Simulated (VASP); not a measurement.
Set up this calculation in VASP 6.6.1, as the native input.

| Item | Value |
| --- | --- |
| Task | single point |
| Functional | PBE |
| Potentials or basis | VASP PAW PBE potentials, release 64 (Y_sv, Zn) |
| Cutoff | 520 eV |
| k mesh | 7 × 7 × 7 |
| Occupations | fermi-dirac, width 0.1 eV |
| Spin | no spin polarisation |
| Dipole correction | no |
| Further INCAR settings | ALGO = Normal; EDIFF = 1e-06; NBANDS = 18 |

The structure of YZn lies in POSCAR:

```
YZn
1.0
    0.0000000000      2.9629870000      2.9629870000
    2.9629870000      0.0000000000      2.9629870000
    2.9629870000      2.9629870000      0.0000000000
Y Zn
1 1
Direct
    0.0000000000      0.0000000000      0.0000000000
    0.5000000000      0.5000000000      0.5000000000
```

The cell comes from a database or a generator and needn't be the stable form of this composition.

The input as run:

INCAR

```
ALGO     = Normal         # electronic algorithm
EDIFF    = 1E-6           # SCF threshold, eV
ENCUT    = 520            # plane-wave cutoff, eV
GGA      = PE             # functional
ISIF     = 2              # what is computed and relaxed
ISMEAR   = -1             # smearing method
LASPH    = T              # aspherical terms in the spheres
LCHARG   = F              # write CHGCAR
LREAL    = F              # projectors in reciprocal space
LWAVE    = F              # write WAVECAR
NBANDS   = 18             # bands
NELM     = 100            # most SCF steps
PREC     = Accurate       # precision mode
SIGMA    = 0.1            # smearing width, eV
```

KPOINTS

```
k-points
0
Gamma
  7 7 7
```

Potentials or basis: VASP PAW PBE potentials, release 64 (Y_sv, Zn).

Command:

```sh
$ cat potpaw_PBE.64/Y_sv/POTCAR potpaw_PBE.64/Zn/POTCAR > POTCAR
$ mpirun -np 1 vasp_std > vasp.out
```

Results of the run:

The pressure is -0.1 GPa and the band gap on the k mesh is none (metal or under the smearing width).

Run time: 20 s on 1 thread of Intel(R) Xeon(R) Platinum 8488C (Sapphire Rapids), on a shared host, peak memory 0.19 GiB.
